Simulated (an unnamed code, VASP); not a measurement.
# Y in two plane-wave programs

One calculation is typed for both programs; each brings its own data sets. How far apart do they land? The cell is taken from a series of runs on this material, whose earlier steps may have relaxed, scaled, displaced or heated it; both programs get it as it stands.

Program: the unnamed code. Level of theory: plane waves, with VASP 6.6.1 beside it; LDA. Results are calculated unless marked as measured.

### 1. The structure

Symmetry: P6_3/mmc, No. 194, hexagonal system. The conventional cell has a = 3.552 Å, b = 3.552 Å, c = 5.451 Å, α = 90.00°, β = 90.00°, γ = 120.00°. Nearest to Y lie 12 Y at 3.41 to 3.55 Å.

### 2. VASP: zone-centre phonons, LDA

Second derivatives magnify differences that forces hide, and they need a tight electronic threshold.

Lines of VASP's logs that name or quote its potential files are left out.

Input file INCAR:

```
SYSTEM = Y
PREC = Accurate
ENCUT = 500
EDIFF = 1E-08
NELM = 120
ISMEAR = 1
SIGMA = 0.2
LREAL = .FALSE.
ALGO = Normal
GGA = PW92
NBANDS = 17
LASPH = .TRUE.
LORBIT = 11
LWAVE = .FALSE.
LCHARG = .FALSE.
ISIF = 2
IBRION = 8
GGA_COMPAT = .FALSE.
KPAR = 2
```

Input file POSCAR:

```
Y
1.0
    3.5518799941      0.0000000000      0.0000000000
   -1.7759399971      3.0760183061      0.0000000000
    0.0000000000      0.0000000000      5.4505370033
Y
2
Direct
    0.3333333358      0.6666666692      0.2500000000
    0.6666666692      0.3333333358      0.7500000000
```

Input file KPOINTS:

```
Automatic mesh
0
Gamma
15 15 8
0 0 0
```

The projector-augmented-wave data sets are Y_sv (LDA family, release 64).

Launch:

```
$ mpirun -np 2 vasp_std
```

Numbers of over 12 decimals in the logs are rounded to 6 here.

The program printed:

```text
[banner, memory and clock lines left out]
running    2 mpi-ranks, on    1 nodes
 distrk:  each k-point on    1 cores,    2 groups
 distr:  one band on    1 cores,    1 groups

 POSCAR found type information on POSCAR Y
 POSCAR found :  1 types and       2 ions
|                                                                             |
|               ----> ADVICE to this user running VASP <----                  |
|                                                                             |
|     You enforced a specific xc type in the INCAR file but a different       |
|     [... a line on the potential file left out ...]
|     I HOPE YOU KNOW WHAT YOU ARE DOING!                                     |
|                                                                             |

 LDA part: xc-table for (Slater(with rela. corr.)+PW92), standard interpolation
 POSCAR, INCAR and KPOINTS ok, starting setup
 FFT: planning ... GRIDC
 FFT: planning ... GRID_SOFT
 FFT: planning ... GRID
 WAVECAR not read
 entering main loop
       N       E                     dE             d eps       ncg     rms          rms(c)
DAV:   1     0.859287753742E+02    0.85929E+02   -0.11254E+04  4590   0.121E+03
DAV:   2    -0.721366048559E+01   -0.93142E+02   -0.91811E+02  5803   0.264E+02
DAV:   3    -0.140747300866E+02   -0.68611E+01   -0.67953E+01  8126   0.438E+01
DAV:   4    -0.142318137486E+02   -0.15708E+00   -0.15690E+00  5464   0.698E+00
DAV:   5    -0.142355328593E+02   -0.37191E-02   -0.37185E-02  6782   0.800E-01    0.352E+01
DAV:   6    -0.139299274253E+02    0.30561E+00   -0.38492E-01  4940   0.396E+00    0.217E+01
DAV:   7    -0.138844854412E+02    0.45442E-01   -0.74806E-01  6502   0.487E+00    0.171E+00
DAV:   8    -0.138721753958E+02    0.12310E-01   -0.11787E-01  5756   0.213E+00    0.432E-01
DAV:   9    -0.138722468801E+02   -0.71484E-04   -0.46495E-03  6377   0.474E-01    0.166E-01
DAV:  10    -0.138722182365E+02    0.28644E-04   -0.38706E-04  6721   0.154E-01    0.455E-02
DAV:  11    -0.138722200103E+02   -0.17738E-05   -0.18832E-05  6436   0.301E-02    0.403E-02
DAV:  12    -0.138722195368E+02    0.47346E-06   -0.50582E-06  5437   0.190E-02    0.886E-03
DAV:  13    -0.138722194461E+02    0.90710E-07   -0.26690E-07  6167   0.424E-03    0.916E-04
DAV:  14    -0.138722194478E+02   -0.16980E-08   -0.85285E-09  4027   0.667E-04
   1 F= -.13872219E+02 E0= -.13872168E+02  d E =-.155780E-03
 Linear response reoptimize wavefunctions to high precision
DAV:   1    -0.138722194487E+02   -0.84628E-09   -0.24796E-09  4362   0.339E-04
DAV:   2    -0.138722194487E+02   -0.17280E-10   -0.23179E-10  3191   0.111E-04
 Linear response DOF=           2
 Linear response progress:
  Degree of freedom:   1/  2
       N       E                     dE             d eps       ncg     rms          rms(c)
RMM:   1    -0.261367024932E+00   -0.26137E+00    0.40166E+00 22556   0.107E+01
RMM:   2    -0.248436076305E+00    0.12931E-01   -0.19269E-01 33141   0.198E+00    0.162E-01
RMM:   3    -0.249978635051E+00   -0.15426E-02   -0.14932E-02 38888   0.596E-01    0.785E-02
RMM:   4    -0.250420400635E+00   -0.44177E-03   -0.25038E-03 45059   0.217E-01    0.298E-02
RMM:   5    -0.250494576772E+00   -0.74176E-04   -0.47051E-04 47796   0.946E-02    0.180E-02
RMM:   6    -0.250411747375E+00    0.82829E-04   -0.11206E-04 47963   0.358E-02    0.643E-03
RMM:   7    -0.250353700758E+00    0.58047E-04   -0.12145E-04 48470   0.193E-02    0.175E-03
RMM:   8    -0.250347176108E+00    0.65247E-05   -0.10263E-04 48860   0.105E-02    0.143E-03
RMM:   9    -0.250340362443E+00    0.68137E-05   -0.65642E-05 49623   0.654E-03    0.131E-03
RMM:  10    -0.250342002640E+00   -0.16402E-05   -0.42830E-05 49832   0.442E-03    0.190E-03
RMM:  11    -0.250337015400E+00    0.49872E-05   -0.23730E-05 48700   0.334E-03    0.141E-03
RMM:  12    -0.250333552766E+00    0.34626E-05   -0.14771E-05 49063   0.264E-03    0.103E-03
RMM:  13    -0.250332134847E+00    0.14179E-05   -0.89493E-06 49318   0.216E-03    0.819E-04
RMM:  14    -0.250331970292E+00    0.16456E-06   -0.56691E-06 49288   0.183E-03    0.813E-04
RMM:  15    -0.250332683422E+00   -0.71313E-06   -0.34784E-06 48792   0.160E-03    0.962E-04
 first order change of Fermi-energy   0.33915E-04
 force on displaced ion       1 direction 1 :  -1.367   0.001   0.000
 Linear response progress:
  Degree of freedom:   2/  2
       N       E                     dE             d eps       ncg     rms          rms(c)
RMM:   1    -0.303029173636E+00   -0.30303E+00    0.42043E+00  7670   0.107E+01
RMM:   2    -0.293907963010E+00    0.91212E-02   -0.19968E-01 11341   0.195E+00    0.365E-01
RMM:   3    -0.296336267935E+00   -0.24283E-02   -0.13972E-02 12519   0.576E-01    0.181E-01
RMM:   4    -0.297148850469E+00   -0.81258E-03   -0.21896E-03 14530   0.227E-01    0.434E-02
RMM:   5    -0.297027554670E+00    0.12130E-03   -0.42477E-04 15120   0.959E-02    0.183E-02
RMM:   6    -0.296933569729E+00    0.93985E-04   -0.10500E-04 16058   0.429E-02    0.846E-03
RMM:   7    -0.296757224416E+00    0.17635E-03   -0.24342E-05 15644   0.180E-02    0.513E-03
RMM:   8    -0.296741853657E+00    0.15371E-04   -0.12130E-05 16034   0.950E-03    0.115E-03
RMM:   9    -0.296729711984E+00    0.12142E-04   -0.51555E-06 16290   0.515E-03    0.498E-04
RMM:  10    -0.296723927213E+00    0.57848E-05   -0.72394E-07 16182   0.320E-03    0.220E-04
RMM:  11    -0.296726152214E+00   -0.22250E-05    0.45788E-06 16300   0.222E-03    0.124E-04
RMM:  12    -0.296725527366E+00    0.62485E-06    0.54904E-06 16233   0.170E-03    0.131E-04
RMM:  13    -0.296725085311E+00    0.44205E-06    0.59527E-06 16097   0.138E-03    0.753E-05
RMM:  14    -0.296723846036E+00    0.12393E-05    0.50520E-06 15782   0.121E-03    0.125E-04
RMM:  15    -0.296725447636E+00   -0.16016E-05    0.46874E-06 15775   0.107E-03    0.998E-05
RMM:  16    -0.296725346629E+00    0.10101E-06    0.36836E-06 15929   0.941E-04    0.971E-05
RMM:  17    -0.296725448059E+00   -0.10143E-06    0.32791E-06 16056   0.861E-04    0.132E-04
RMM:  18    -0.296725245823E+00    0.20224E-06    0.28965E-06 16020   0.803E-04    0.115E-04
 first order change of Fermi-energy   0.39270E-04
 force on displaced ion       1 direction 3 :  -0.000   0.000  -4.169
 Linear response finished
```

OUTCAR, selected parts (step 2):

```text
ion  position               nearest neighbor table
   1  0.333  0.667  0.250-   2 3.41   2 3.41   2 3.41   2 3.41   2 3.41   2 3.41
   2  0.667  0.333  0.750-   1 3.41   1 3.41   1 3.41   1 3.41   1 3.41   1 3.41

  LATTYP: Found a hexagonal cell.
 ALAT       =     3.5518799941
 C/A-ratio  =     1.5345498757

 Subroutine GETGRP returns: Found 24 space group operations
 (whereof 12 operations were pure point group operations)

The static configuration has the point symmetry D_3d.
 The point group associated with its full space group is D_6h.

 Found    135 irreducible k-points:

   k-points           NKPTS =    135   k-points in BZ     NKDIM =    135   number of bands    NBANDS=     17

   dimension x,y,z NGX =    28 NGY =   28 NGZ =   40
   dimension x,y,z NGXF=    56 NGYF=   56 NGZF=   80

   ENCUT  =  500.0 eV  36.75 Ry    6.06 a.u.   6.48  6.48  9.94*2*pi/ulx,y,z

   NELECT =      22.0000    total number of electrons

 k-points in reciprocal lattice and weights: Automatic mesh
   0.00000000  0.00000000  0.00000000       0.001
   0.06666667  0.00000000  0.00000000       0.003
   0.13333333  0.00000000  0.00000000       0.003
   0.20000000  0.00000000  0.00000000       0.003
   0.26666667  0.00000000  0.00000000       0.003
   0.33333333  0.00000000  0.00000000       0.003
   0.40000000  0.00000000  0.00000000       0.003
   0.46666667  0.00000000  0.00000000       0.003
   0.06666667  0.06666667  0.00000000       0.003
[...]
0.33333333  0.26666667  0.50000000       0.007
   0.33333333  0.33333333  0.50000000       0.001

 average (electrostatic) potential at core
       1 -36.9547       2 -36.9547

  Total       -0.0618635     -0.0618635      0.2226606      0.0000000     -0.0000000      0.0000000
  in kB       -1.6644043     -1.6644043      5.9905609      0.0000000     -0.0000000      0.0000000
  external PRESSURE =       0.8872507 kB  Pullay stress =       0.0000000 kB

  energy-cutoff  :      500.00
  volume of cell :       59.55
      direct lattice vectors                 reciprocal lattice vectors
     3.551879994  0.000000000  0.000000000     0.281541044  0.162547797  0.000000000
    -1.775939997  3.076018306  0.000000000     0.000000000  0.325095595  0.000000000
     0.000000000  0.000000000  5.450537003     0.000000000  0.000000000  0.183468161

 POSITION                                       TOTAL-FORCE (eV/Angst)
 -----------------------------------------------------------------------------------
      0.00000      2.05068      1.36263         0.000000     -0.000000      0.000000
      1.77594      1.02534      4.08790        -0.000000      0.000000      0.000000
 -----------------------------------------------------------------------------------
    total drift:                               -0.000003     -0.000006     -0.000000

 Eigenvectors and eigenvalues of the dynamical matrix
 ----------------------------------------------------

   1 f  =    4.787325 THz    30.079652 2PiTHz  159.687983 cm-1    19.798778 meV
             X         Y         Z           dx          dy          dz
      0.000000  2.050679  1.362634    -0.000000    0.000000    0.707107
      1.775940  1.025339  4.087903     0.000000   -0.000000   -0.707107

   2 f  =    2.741860 THz    17.227613 2PiTHz   91.458595 cm-1    11.339416 meV
             X         Y         Z           dx          dy          dz
      0.000000  2.050679  1.362634     0.418566   -0.569915   -0.000000
      1.775940  1.025339  4.087903    -0.418566    0.569915   -0.000000

   3 f  =    2.741860 THz    17.227613 2PiTHz   91.458595 cm-1    11.339416 meV
             X         Y         Z           dx          dy          dz
      0.000000  2.050679  1.362634     0.569915    0.418566    0.000000
      1.775940  1.025339  4.087903    -0.569915   -0.418566    0.000000

   4 f  =    0.000000 THz     0.000000 2PiTHz    0.000002 cm-1     0.000000 meV
             X         Y         Z           dx          dy          dz
      0.000000  2.050679  1.362634    -0.038010    0.611735   -0.352613
      1.775940  1.025339  4.087903    -0.038010    0.611735   -0.352613

   5 f  =    0.000000 THz     0.000000 2PiTHz    0.000000 cm-1     0.000000 meV
             X         Y         Z           dx          dy          dz
      0.000000  2.050679  1.362634     0.705347    0.016765   -0.046950
      1.775940  1.025339  4.087903     0.705347    0.016765   -0.046950

   6 f/i=    0.000000 THz     0.000000 2PiTHz    0.000002 cm-1     0.000000 meV
             X         Y         Z           dx          dy          dz
      0.000000  2.050679  1.362634    -0.032257   -0.354259   -0.611114
      1.775940  1.025339  4.087903    -0.032257   -0.354259   -0.611114

 ELASTIC MODULI CONTR FROM IONIC RELAXATION (kBar)
 Direction    XX          YY          ZZ          XY          YZ          ZX
 --------------------------------------------------------------------------------
 XX         -47.7885     47.7885      0.0000      0.0000      0.0000     -0.0000
 YY          47.7885    -47.7885     -0.0000      0.0000      0.0000      0.0000
 ZZ           0.0000     -0.0000     -0.0000      0.0000      0.0000     -0.0000
 XY           0.0000      0.0000      0.0000    -47.7885      0.0000      0.0000
 YZ           0.0000      0.0000      0.0000      0.0000      0.0000      0.0000
 ZX          -0.0000      0.0000     -0.0000      0.0000      0.0000     -0.0000
 --------------------------------------------------------------------------------
```

### 3. The unnamed code: zone-centre phonons, LDA

The unnamed code runs on its PAW soft_1 files.

The same cell, functional (in two slightly different forms), mesh and smearing now go to the unnamed code, which takes its cutoff from its data sets.

Input file input.yaml:

```yaml
crystal:
  lattice:
    - [3.5518799941, 0.0, 0.0]
    - [-1.7759399971, 3.0760183061, 0.0]
    - [0.0, 0.0, 5.4505370033]
  atoms:
    - { symbol: "Y", position: [0.3333333325, 0.6666666675, 0.25] }
    - { symbol: "Y", position: [0.6666666675, 0.3333333325, 0.75] }
kpoints:
  mp_grid: { grid: [15, 15, 8] }
hamiltonian:
  xc: lda
  pseudopotentials: { kind: paw, paw: { folder: soft_1 }, xc_functional: pbe }
scf:
  occupations: { method: methfessel_paxton, width: 0.2 }
output:
  eigenvalues: true
phonons:
  method: dfpt
```

Launch:

```
$ dft run input.yaml --threads 4 --pin off --max-ram 10240MiB --backend cpu --events-out ev --progress --plain --runs-dir out
```

The program printed:

```text
zone centre: on kpoints.mp_grid the ground state, and the responses unless they are solved on pairs of k-points, stand on 320 of the mesh's 1800 k-points, reduced under 4 symmetry operations, with k and −k counted as one. Each operation leaves every solved displacement unchanged or reverses it
Engine: dft, x86_64-unknown-linux-gnu
Pseudopotentials: kind: paw
Pseudopotential: Y, paw, valence charge 11, recommended cutoff 420 eV (normal), soft_1/Y.paw
Functional definition: SPW92
  exchange = slater_x
  correlation = pw_c
Crystal: 2 atoms, lattice volume = 59.551 Å³
Basis set: ecut = 420 eV, 1141 PW (Γ), exchange–correlation on 48×48×80 points (8 copies of the dense FFT grid, shifted against one another)
Bands: 15, of which v1, the nominal top of the filled ones, is band 11 counted from 1 (10 counted from 0)
Symmetry: 24 space group operations
k-points: 320 of 1800 (irreducible under 4 space group operations, time reversal used)
Non-local potential: Y, projectors of the file, l = 0: 3, l = 1: 2, l = 2: 2, l = 3: 1
PAW form: soft (Blöchl's): semilocal exchange-correlation on the pseudo side does not see the compensation charge
PAW frozen core: Y, regenerated for the run's functional, and the local potential with it (the file was generated under x = pbe(κ = 0.804, μ = 0.219515), c = pbe(β = 0.066725))
PAW one-centre angular grid: Y, 590 points (default); XC on 64 Gauss nodes
Initial density: superposition of atomic densities (chi_scale 0.1, normalization cell)
Initial wavefunctions: pseudopotential atomic-orbital guess
Functional: x = slater, c = lda
SCF iter   1: F=—  HF=-7491.200926 eV  |F-HF|=—  |Δ(HF+E_count)|=         —  Δρ=1.23e-2  dr2=1.40e-1  ethr=3.10e-3  ⟨swp⟩=4.4  Hψ=20453  notcnv=0
preconditioner: auto → Kerker (q_TF=auto, 2.311 Å⁻¹)  [metal: Δε(μ)=0.004 eV  Ē_g=2.709 eV  σ=0.200 eV  W_gap=0.02  n_scr=10 (ndim 8)  ℏωp=11.8 eV  f_vac=0.000  D(μ)=3.48/eV (n_scr^D=34)]
SCF iter   2: F=—  HF=-7491.169489 eV  |F-HF|=—  |Δ(HF+E_count)|=   3.14e-2  S|Δr|=    0.00e0  Δρ=7.81e-3  dr2=5.51e-2  ethr=6.34e-4  ⟨swp⟩=1.0  Hψ=7360  notcnv=0
SCF iter   3: F=—  HF=-7491.150197 eV  |F-HF|=—  |Δ(HF+E_count)|=   1.93e-2  S|Δr|=    0.00e0  Δρ=1.05e-3  dr2=6.95e-4  ethr=2.51e-4  ⟨swp⟩=2.9  Hψ=8361  notcnv=0
SCF iter   4: F=—  HF=-7491.150160 eV  |F-HF|=—  |Δ(HF+E_count)|=   3.72e-5  S|Δr|=    0.00e0  Δρ=2.07e-4  dr2=2.08e-5  ethr=3.16e-6  ⟨swp⟩=2.1  Hψ=6058  notcnv=0
SCF iter   5: F=—  HF=-7491.150156 eV  |F-HF|=—  |Δ(HF+E_count)|=   3.72e-6  S|Δr|=    0.00e0  Δρ=3.84e-5  dr2=6.07e-7  ethr=9.47e-8  ⟨swp⟩=2.1  Hψ=8310  notcnv=0
SCF iter   6: F=—  HF=-7491.150156 eV  |F-HF|=—  |Δ(HF+E_count)|=   1.74e-7  S|Δr|=    0.00e0  Δρ=6.64e-6  dr2=1.44e-8  ethr=2.76e-9  ⟨swp⟩=1.0  Hψ=4802  notcnv=0
SCF iter   7: F=—  HF=-7491.150156 eV  |F-HF|=—  |Δ(HF+E_count)|=   3.62e-9  S|Δr|=    0.00e0  Δρ=1.32e-6  dr2=7.77e-10  ethr=6.55e-11  ⟨swp⟩=2.3  Hψ=8459  notcnv=0
SCF iter   8: F=-7491.150156 eV  HF=-7491.150156 eV  |F-HF|=4.55e-12  |Δ(HF+E_count)|=  1.25e-10  S|Δr|=    0.00e0  Δρ=1.18e-7  dr2=6.90e-12  ethr=1.00e-12  ⟨swp⟩=5.0  Hψ=21327  notcnv=0
the search or the solves at the SCF's close seem to have found levels that the self-consistency loop had missed (the run counts 3). By its estimate they hold under 1e-12 electrons; where the run keeps them, the occupations were computed again with them
SCF 1 converged in 8 iterations: F = -7491.150156 eV  dr2 = 6.90e-12
  greatest PAW one-centre occupation: 0.992 electrons in one spin orbital (limit 2), on the Y atom at site 1 (counted from 0), in its partial waves of l = 0
DFPT response loops at Γ: preconditioner auto → Kerker (q_TF=auto, 2.311 Å⁻¹) (partly filled bands, converged f_vac=0.000); β = 1.00, the filter's whole step (`scf.mixing.beta` (0.50) is not read by the response loops under this deck's `scf.mixing.preconditioner`; to damp them name `kerker` or `kerker_dos`, under which they read `scf.mixing.beta`, and type it under 1.00, their step now; both keys bind the ground state too); Broyden in place of MSR1
SCF converged after 8 iterations
Stability not checked: this state was not tested for a lower state beside it, because cold or Methfessel-Paxton smearing, or corrected tetrahedra, fill the levels in a way that the test cannot read (fill_not_monotonic; see scf.lower_state_search)
Free energy (F): -7491.150156 eV
Harris-Foulkes:  -7491.150156 eV  (|F-HF|=4.55e-12)
Internal energy: -7491.149947 eV  (E = F + TS)
E sigma→0 (E₀):  -7491.150104 eV
Entropy (-TS):   -0.000209 eV (-0.104 meV/atom)
Fermi energy:    10.271741 eV
--- Per-component energies (eV) ---
  E_band       = -218.356546
  E_kinetic    = 634.440837
  E_local      = -1142.115128  (includes V_loc(G=0)·N_el)
  E_nonlocal   = 62.199009
  E_hartree    = 360.441340
  E_xc         = -354.339246
  E_vxc        = -410.456228  (∫ρ·V_xc dr)
  E_paw        = -5429.716817  (= ΣΔE_a)
  E_vpaw       = -83.307775  (= ΣTr[D̂ρ^β])
  E_aug_tail   = 0.000045  (compensation charges beyond the density's cutoff)
  E_ewald      = -1622.719157
  E_core_change = 0.659170  (= ΣΔE_core)
  E_smearing   = -0.000209  (= −TS)
  E_closure    = -0.000000  (closes the sum)
  Σ components = -7491.150156   (vs F -7491.150156, Δ=0.00e0)
--- Band table (eV; the first three rows and the last of 320) ---
  k-point 0: bands = [... 7 lower, -11.6601, 5.4952, 8.2777, 11.7166, 12.0139, 12.0139, 12.5651, 12.7416]
  k-point 1: bands = [... 7 lower, -11.6959, 5.6135, 8.2398, 11.5537, 11.9304, 11.9304, 12.4496, 12.6274]
  k-point 2: bands = [... 7 lower, -11.7464, 5.9543, 8.0700, 11.2587, 11.8164, 11.8164, 12.1365, 12.3672]
  k-point 319: bands = [... 7 lower, -11.8182, 8.8857, 8.8857, 10.4468, 10.4468, 11.0660, 11.0660, 12.9174]
--- Phonons (Γ-DFPT): 2 representative perturbations + reference, on 320 of 1800 k-points (Σ response iterations 6) ---
  k mesh reduced under 4 symmetry operations, with k and −k counted as one. Each operation leaves every solved displacement unchanged or reverses it
  ASR residual: 2.890e-5 → 0.000e0 eV/Å²; symmetrization residual: 1.700e-10 eV/Å²
  ASR residual per site (eV/Å²): 2.89e-5 2.89e-5
  Γ frequencies (cm⁻¹): 0.00 0.00 0.00 91.67 91.67 160.92
  non-analytic LO–TO correction: not included (Born effective charges unavailable; polar crystals: no LO–TO splitting at Γ)
```

Wall time 44 s (4 threads of AMD EPYC (Zen 3), shared host); peak memory 1.1 GiB.

In the SCF lines HF is the Harris–Foulkes energy and dr2 the Hartree energy of the density residual, in eV; the loop may stop once dr2 is under the threshold and the program's other checks hold. Hψ counts applications of the Hamiltonian.

### 4. Comparison

Known differences besides the potentials themselves: the cutoff is 420 eV in the unnamed code and 500 eV in VASP; VASP's log shows a relativistic correction to its local exchange, the unnamed code's none. Total energies have different zeros and are not compared.

The two programs side by side:

```csv
quantity,unnamed code,VASP,difference
optical mode 1 to 2 (cm⁻¹),91.7,91.5,+0.23 %
optical mode 3 (cm⁻¹),160.9,159.7,+0.77 %
```

Modes are paired by rising frequency, not by their patterns, so a pair may set unlike modes beside each other; they are those without the splitting of longitudinal modes.

### 5. Summary of results

| Item | Value |
| --- | --- |
| r.m.s. difference of the optical zone-centre modes, each program's sorted by frequency (zone-centre phonons, LDA) | 0.73 cm⁻¹ |
| difference in optical mode 3 (zone-centre phonons, LDA) | +0.8 % |

In words: The r.m.s. difference of the optical zone-centre modes, each program's sorted by frequency is 0.73 cm⁻¹ (zone-centre phonons, LDA). Among the rows given in per cent, the largest difference of the zone-centre phonons, LDA pair is in optical mode 3, +0.8 %. Such differences can come from data sets, numerical settings and the points named under the comparisons, not from the functional's error against experiment.

[Lines on the potential files, build, host, timing and source positions are cut from VASP's logs without a mark.]

[Logs are printed without paths, hosts, clocks, repeated set-up lines and the standing remarks that a program may print on its own settings, such as how far it seeks lower states.]

[Hosts, paths, dates, database ids (printed as entryN), source tags and the programs' standing remarks are cut or masked in the printed files.]

[VASP runs that did not converge can be left out without a line of their own.]
